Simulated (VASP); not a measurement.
# ZrO2: structure and properties in VASP, part 5 of 5

What structure does ZrO2 take at this level, and what are its properties? The start is a cell from a database of measured crystal structures.

VASP 6.6.1; rev-vdW-DF2; plane waves and PAW (Zr_sv, O).

So far. Step 13 (Volume scan with rev-vdW-DF2 (run 7)): The pressure falls from -8.91 to -12.72 GPa. The parabola predicted -12.59 GPa, +0.14 GPa off. Step 15 (Fit for rev-vdW-DF2): The fitted volume lies +0.08 % from the relaxed one. The relaxed cell has a = 5.097 Å (conventional setting).

**16. Field gradients at the nuclei (rev-vdW-DF2)**

This step: rev-vdW-DF2; plane waves and PAW (Zr_sv, O) (VASP 6.6.1).

Field gradients probe how far the charge around each nucleus departs from cubic symmetry; LASPH keeps the non-spherical terms inside the spheres.

INCAR reads:

```
SYSTEM = ZrO2
PREC = Accurate
ENCUT = 520
EDIFF = 1E-07
NELM = 100
ISMEAR = 0
SIGMA = 0.05
LREAL = .FALSE.
ALGO = Normal
GGA = MK
AGGAC = 0
LUSE_VDW = .TRUE.
PARAM1 = 0.1234
PARAM2 = 0.711357
ZAB_VDW = -1.8867
LASPH = .TRUE.
NBANDS = 18
LORBIT = 11
LWAVE = .FALSE.
LCHARG = .FALSE.
KPAR = 2
LEFG = .TRUE.
```

POSCAR reads:

```
ZrO2
1.0
    0.0000000000      2.5484470487      2.5484470487
    2.5484470487      0.0000000000      2.5484470487
    2.5484470487      2.5484470487      0.0000000000
Zr O
1 2
Direct
    0.0000000000      0.0000000000      0.0000000000
    0.2500000000      0.2500000000      0.2500000000
    0.7500000000      0.7500000000      0.7500000000
```

KPOINTS reads:

```
Automatic mesh
0
Gamma
7 7 7
0 0 0
```

The projector-augmented-wave data sets are Zr_sv and O (PBE family, release 64).

Started as:

```
> mpirun -np 2 vasp_std
```

What it wrote:

```text
[... set-up lines as in an earlier step ...]
 entering main loop
       N       E                     dE             d eps       ncg     rms          rms(c)
[... 12 cycles as in an earlier step ...]
DAV:  13    -0.239399917134E+02   -0.60326E-06   -0.46059E-06   880   0.195E-02    0.418E-03
DAV:  14    -0.239399917458E+02   -0.32408E-07   -0.68016E-07   862   0.618E-03
ion   1
     0.0000000     0.0000000     0.0000000    -0.0000000     0.0000000    -0.0000000
     0.0000523     0.0000000     0.0000000    -0.0000000     0.0000000    -0.0000000
     0.0000720     0.0000000     0.0000000    -0.0000000     0.0000000    -0.0000000
     0.0000992     0.0000000     0.0000000    -0.0000000     0.0000000    -0.0000000
     0.0001366     0.0000000     0.0000000    -0.0000000     0.0000000    -0.0000000

     0.0000000     0.0000000     0.0000000     0.0000000     0.0000000    -0.0000000
     0.0000523     0.0000000     0.0000000     0.0000000     0.0000000    -0.0000000
     0.0000720     0.0000000     0.0000000     0.0000000     0.0000000    -0.0000000
     0.0000992     0.0000000     0.0000000     0.0000000     0.0000000    -0.0000000
     0.0001366     0.0000000     0.0000000     0.0000000     0.0000000    -0.0000000

ion   2
     0.0000000     0.0000000    -0.0000000    -0.0000000    -0.0000000    -0.0000000
     0.0000293     0.0000000    -0.0000000    -0.0000000    -0.0000000    -0.0000000
     0.0000403     0.0000000    -0.0000000    -0.0000000    -0.0000000    -0.0000000
     0.0000555     0.0000000    -0.0000000    -0.0000000    -0.0000000    -0.0000000
     0.0000765     0.0000000    -0.0000000    -0.0000000    -0.0000000    -0.0000000

     0.0000000     0.0000000    -0.0000000    -0.0000000    -0.0000000    -0.0000000
     0.0000293     0.0000000    -0.0000000    -0.0000000    -0.0000000    -0.0000000
     0.0000403     0.0000000    -0.0000000    -0.0000000    -0.0000000    -0.0000000
     0.0000555     0.0000000    -0.0000000    -0.0000000    -0.0000000    -0.0000000
     0.0000765     0.0000000    -0.0000000    -0.0000000    -0.0000000    -0.0000000

ion   3
     0.0000000     0.0000000    -0.0000000     0.0000000    -0.0000000    -0.0000000
     0.0000293     0.0000000    -0.0000000     0.0000000    -0.0000000    -0.0000000
     0.0000403     0.0000000    -0.0000000     0.0000000    -0.0000000    -0.0000000
     0.0000555     0.0000000    -0.0000000     0.0000000    -0.0000000    -0.0000000
     0.0000765     0.0000000    -0.0000000     0.0000000    -0.0000000    -0.0000000

     0.0000000     0.0000000    -0.0000000     0.0000000    -0.0000000    -0.0000000
     0.0000293     0.0000000    -0.0000000     0.0000000    -0.0000000    -0.0000000
     0.0000403     0.0000000    -0.0000000     0.0000000    -0.0000000    -0.0000000
     0.0000555     0.0000000    -0.0000000     0.0000000    -0.0000000    -0.0000000
     0.0000765     0.0000000    -0.0000000     0.0000000    -0.0000000    -0.0000000

   1 F= -.23939992E+02 E0= -.23939992E+02  d E =-.535799E-25
```

Run time: 52 s. Hardware: 2 MPI ranks of Intel Xeon Platinum 8488C (Sapphire Rapids), shared host; peak memory 0.63 GiB; 1.7 min of CPU time.

From OUTCAR (step 16):

```text
   NELECT =      24.0000    total number of electrons

 E-fermi :   7.3095

 k-point     1 :       0.0000    0.0000    0.0000
  band No.  band energies     occupation
    ...
      8       1.8472      2.00000
      9       1.8472      2.00000
     10       6.5033      2.00000
     11       6.5033      2.00000
     12       6.5033      2.00000
     13      10.3697      0.00000
     14      10.3697      0.00000
     15      13.5120      0.00000
     16      16.3625      0.00000
     17      16.3625      0.00000
    ...

Total vdW correction in eV:      3.6163218

  Total       -0.0156305     -0.0156305     -0.0156305      0.0000000      0.0000000     -0.0000000
  in kB       -0.7565304     -0.7565304     -0.7565304      0.0000000      0.0000000     -0.0000000
  external PRESSURE =      -0.7565304 kB  Pullay stress =       0.0000000 kB

 POSITION                                       TOTAL-FORCE (eV/Angst)
 -----------------------------------------------------------------------------------
      0.00000      0.00000      0.00000         0.000000      0.000000      0.000000
      1.27422      1.27422      1.27422        -0.000000      0.000000      0.000000
      3.82267      3.82267      3.82267         0.000000     -0.000000     -0.000000
 -----------------------------------------------------------------------------------
    total drift:                                0.000000      0.000000      0.000000

  FREE ENERGIE OF THE ION-ELECTRON SYSTEM (eV)
  ---------------------------------------------------
  free  energy   TOTEN  =       -23.9399917458 eV

  energy  without entropy=      -23.9399917458  energy(sigma->0) =      -23.93999175

Total vdW correction in eV:      3.6163382

 Electric field gradients after diagonalization (V/A^2)
 (convention: |V_zz| > |V_xx| > |V_yy|)
----------------------------------------------------------------------
 ion       V_xx      V_yy      V_zz     asymmetry (V_yy - V_xx)/ V_zz
----------------------------------------------------------------------
   1       0.000     0.000    -0.000       0.000
   2       0.001     0.001    -0.003       0.000
   3       0.001     0.001    -0.003       0.000
----------------------------------------------------------------------

[... 9 parts as in an earlier step ...]

[... 8 further parts left out ...]
```

Numbers from this step:

```yaml
free_energy_toten: -23.94 eV
fermi_energy: 7.309 eV
pressure: -0.07565 GPa
gap_on_the_k_mesh: 3.418 eV
least_direct_gap_on_the_k_mesh: 3.866 eV
```

Electric field gradients, by row:

```
atom  Vxx (V/Å²)  Vyy (V/Å²)  Vzz (V/Å²)  asymmetry
 Zr1           0           0           0          -
  O2       0.001       0.001      -0.003          -
  O3       0.001       0.001      -0.003          -
```

All gradients vanish within the noise.

The run ends at a pressure of -0.08 GPa.

**17. A single point (rev-vdW-DF2), changed input**

A single point gives energy, forces and stress at these settings. Some settings are moved from the usual, to see what they do.

Changes to INCAR since step 16:

```diff
@@ -3,3 +3,3 @@
 ENCUT = 520
-EDIFF = 1E-07
+EDIFF = 1E-06
 NELM = 100
@@ -21,2 +21,4 @@
 KPAR = 2
-LEFG = .TRUE.
+ISIF = 2
+BMIX = 3
+ADDGRID = .TRUE.
```

POSCAR is that of step 16.

KPOINTS is that of step 16.

Started as:

```
> mpirun -np 2 vasp_std
```

What it wrote:

```text
[... set-up lines as in an earlier step ...]
 entering main loop
       N       E                     dE             d eps       ncg     rms          rms(c)
DAV:   1     0.190524398063E+03    0.19052E+03   -0.14286E+04   720   0.136E+03
DAV:   2    -0.210636063332E+02   -0.21159E+03   -0.20536E+03   868   0.361E+02
DAV:   3    -0.301061033152E+02   -0.90425E+01   -0.90090E+01  1064   0.704E+01
DAV:   4    -0.303819310774E+02   -0.27583E+00   -0.27564E+00   934   0.958E+00
DAV:   5    -0.303857924508E+02   -0.38614E-02   -0.38612E-02   932   0.116E+00    0.241E+01
DAV:   6    -0.255463803158E+02    0.48394E+01   -0.76580E+00   746   0.214E+01    0.131E+01
DAV:   7    -0.240817330322E+02    0.14646E+01   -0.46984E+00   822   0.159E+01    0.402E+00
DAV:   8    -0.239422132169E+02    0.13952E+00   -0.11037E+00   966   0.776E+00    0.184E+00
DAV:   9    -0.240122988734E+02   -0.70086E-01   -0.10733E-01   766   0.255E+00    0.227E+00
DAV:  10    -0.239401197349E+02    0.72179E-01   -0.66925E-01   946   0.607E+00    0.653E-01
DAV:  11    -0.239419527980E+02   -0.18331E-02   -0.34444E-02   932   0.130E+00    0.763E-01
DAV:  12    -0.239421586591E+02   -0.20586E-03   -0.35999E-04   914   0.110E-01    0.806E-01
DAV:  13    -0.239455419715E+02   -0.33833E-02   -0.67941E-02   924   0.201E+00    0.159E+00
DAV:  14    -0.239405758067E+02    0.49662E-02   -0.11394E-02   806   0.983E-01    0.970E-01
DAV:  15    -0.239404688712E+02    0.10694E-03   -0.64912E-04  1008   0.210E-01    0.742E-01
DAV:  16    -0.239399456274E+02    0.52324E-03   -0.24908E-03   762   0.502E-01    0.130E-01
DAV:  17    -0.239399768221E+02   -0.31195E-04   -0.55475E-04   970   0.180E-01    0.145E-01
DAV:  18    -0.239399925306E+02   -0.15709E-04   -0.26970E-04   774   0.138E-01    0.257E-02
DAV:  19    -0.239399987160E+02   -0.61854E-05   -0.93623E-06  1008   0.245E-02    0.166E-02
DAV:  20    -0.239399995640E+02   -0.84795E-06   -0.14405E-06   618   0.106E-02
   1 F= -.23940000E+02 E0= -.23940000E+02  d E =-.727918E-25
```

Wall time 85 s (2 MPI ranks); peak memory 0.71 GiB; 2.8 min of CPU time.

Parts of OUTCAR (step 17):

```text
   NELECT =      24.0000    total number of electrons

 E-fermi :   7.3093

 k-point     1 :       0.0000    0.0000    0.0000
  band No.  band energies     occupation
    ...
      8       1.8477      2.00000
      9       1.8477      2.00000
     10       6.5041      2.00000
     11       6.5041      2.00000
     12       6.5041      2.00000
     13      10.3695      0.00000
     14      10.3695      0.00000
     15      13.5119      0.00000
     16      16.3625      0.00000
     17      16.3625      0.00000
    ...

Total vdW correction in eV:      3.6162159

  Total       -0.0256359     -0.0256359     -0.0256359      0.0000000      0.0000000     -0.0000000
  in kB       -1.2407997     -1.2407997     -1.2407997      0.0000000      0.0000000     -0.0000000
  external PRESSURE =      -1.2407997 kB  Pullay stress =       0.0000000 kB

 POSITION                                       TOTAL-FORCE (eV/Angst)
 -----------------------------------------------------------------------------------
      0.00000      0.00000      0.00000         0.000000      0.000000     -0.000000
      1.27422      1.27422      1.27422        -0.000000      0.000000      0.000000
      3.82267      3.82267      3.82267         0.000000     -0.000000     -0.000000
 -----------------------------------------------------------------------------------
    total drift:                                0.000000      0.000000      0.000000

  FREE ENERGIE OF THE ION-ELECTRON SYSTEM (eV)
  ---------------------------------------------------
  free  energy   TOTEN  =       -23.9399995640 eV

  energy  without entropy=      -23.9399995640  energy(sigma->0) =      -23.93999956

Total vdW correction in eV:      3.6163471

[... 8 parts as in an earlier step ...]

[... 9 further parts left out ...]
```

BMIX acts on the way to self-consistency or on speed; a fully converged result doesn't depend on them, though slow mixing can meet EDIFF with the stress still off.

This step gave:

```
SCF cycles                     : 20
pressure                       : -0.1241 GPa
gap on the k-mesh              : 3.417 eV
least direct gap on the k-mesh : 3.865 eV
```

Against the sound run “volume scan with rev-vdW-DF2”, the energy at zero smearing moves by -0.0 meV an atom, the pressure by -0.06 GPa and the gap by -0.00 eV.

**18. Results**

```json
{
  "relaxed volume": "11.03 Å³/atom",
  "relaxed conventional cell a, b, c": "5.097, 5.097, 5.097 Å",
  "space group after relaxing, within 0.02 Å": "Fm-3m (No. 225)",
  "band gap": "3.33 eV, indirect (least direct gap of that run 3.74 eV)",
  "gap among the points of the DOS mesh alone, an upper bound": "3.33 eV",
  "bulk modulus from the fit": "245 GPa",
  "volume from the fit": "11.0 Å³/atom",
  "largest field gradient Vzz": "zero within the noise on all sites"
}
```

**Reading.** With rev-vdW-DF2, ZrO2 relaxes to 11.03 Å³/atom in space group Fm-3m (held by the symmetry of the run), has an indirect gap of 3.33 eV and has a bulk modulus of 245 GPa. Against the listed cell the volume lies -2.7 %. Band structure (rev-vdW-DF2): On this path the gap is indirect, 3.33 eV, with the valence top at X and the conduction bottom at Γ. The least direct gap is 3.74 eV. Semilocal functionals usually underestimate gaps. Spin-orbit coupling is left out; it would split some degenerate bands. No search among competing phases was made, and a listed structure need not be the one stable at ambient conditions. All values are for a static lattice at zero temperature.

[Lines on the potential files, build, host, timing and source positions are cut from VASP's logs without a mark.]

[Logs are printed without paths, hosts, clocks, repeated set-up lines and the standing remarks that a program may print on its own settings, such as how far it seeks lower states.]

[Hosts, paths, dates, database ids (printed as entryN), source tags and the programs' standing remarks are cut or masked in the printed files.]

[A measured line is paired with the nearest computed mode of its activity, which favours agreement.]

[In band tables of VASP the shares of atoms and orbitals are scaled to a sum of 1 inside the atoms' spheres.]
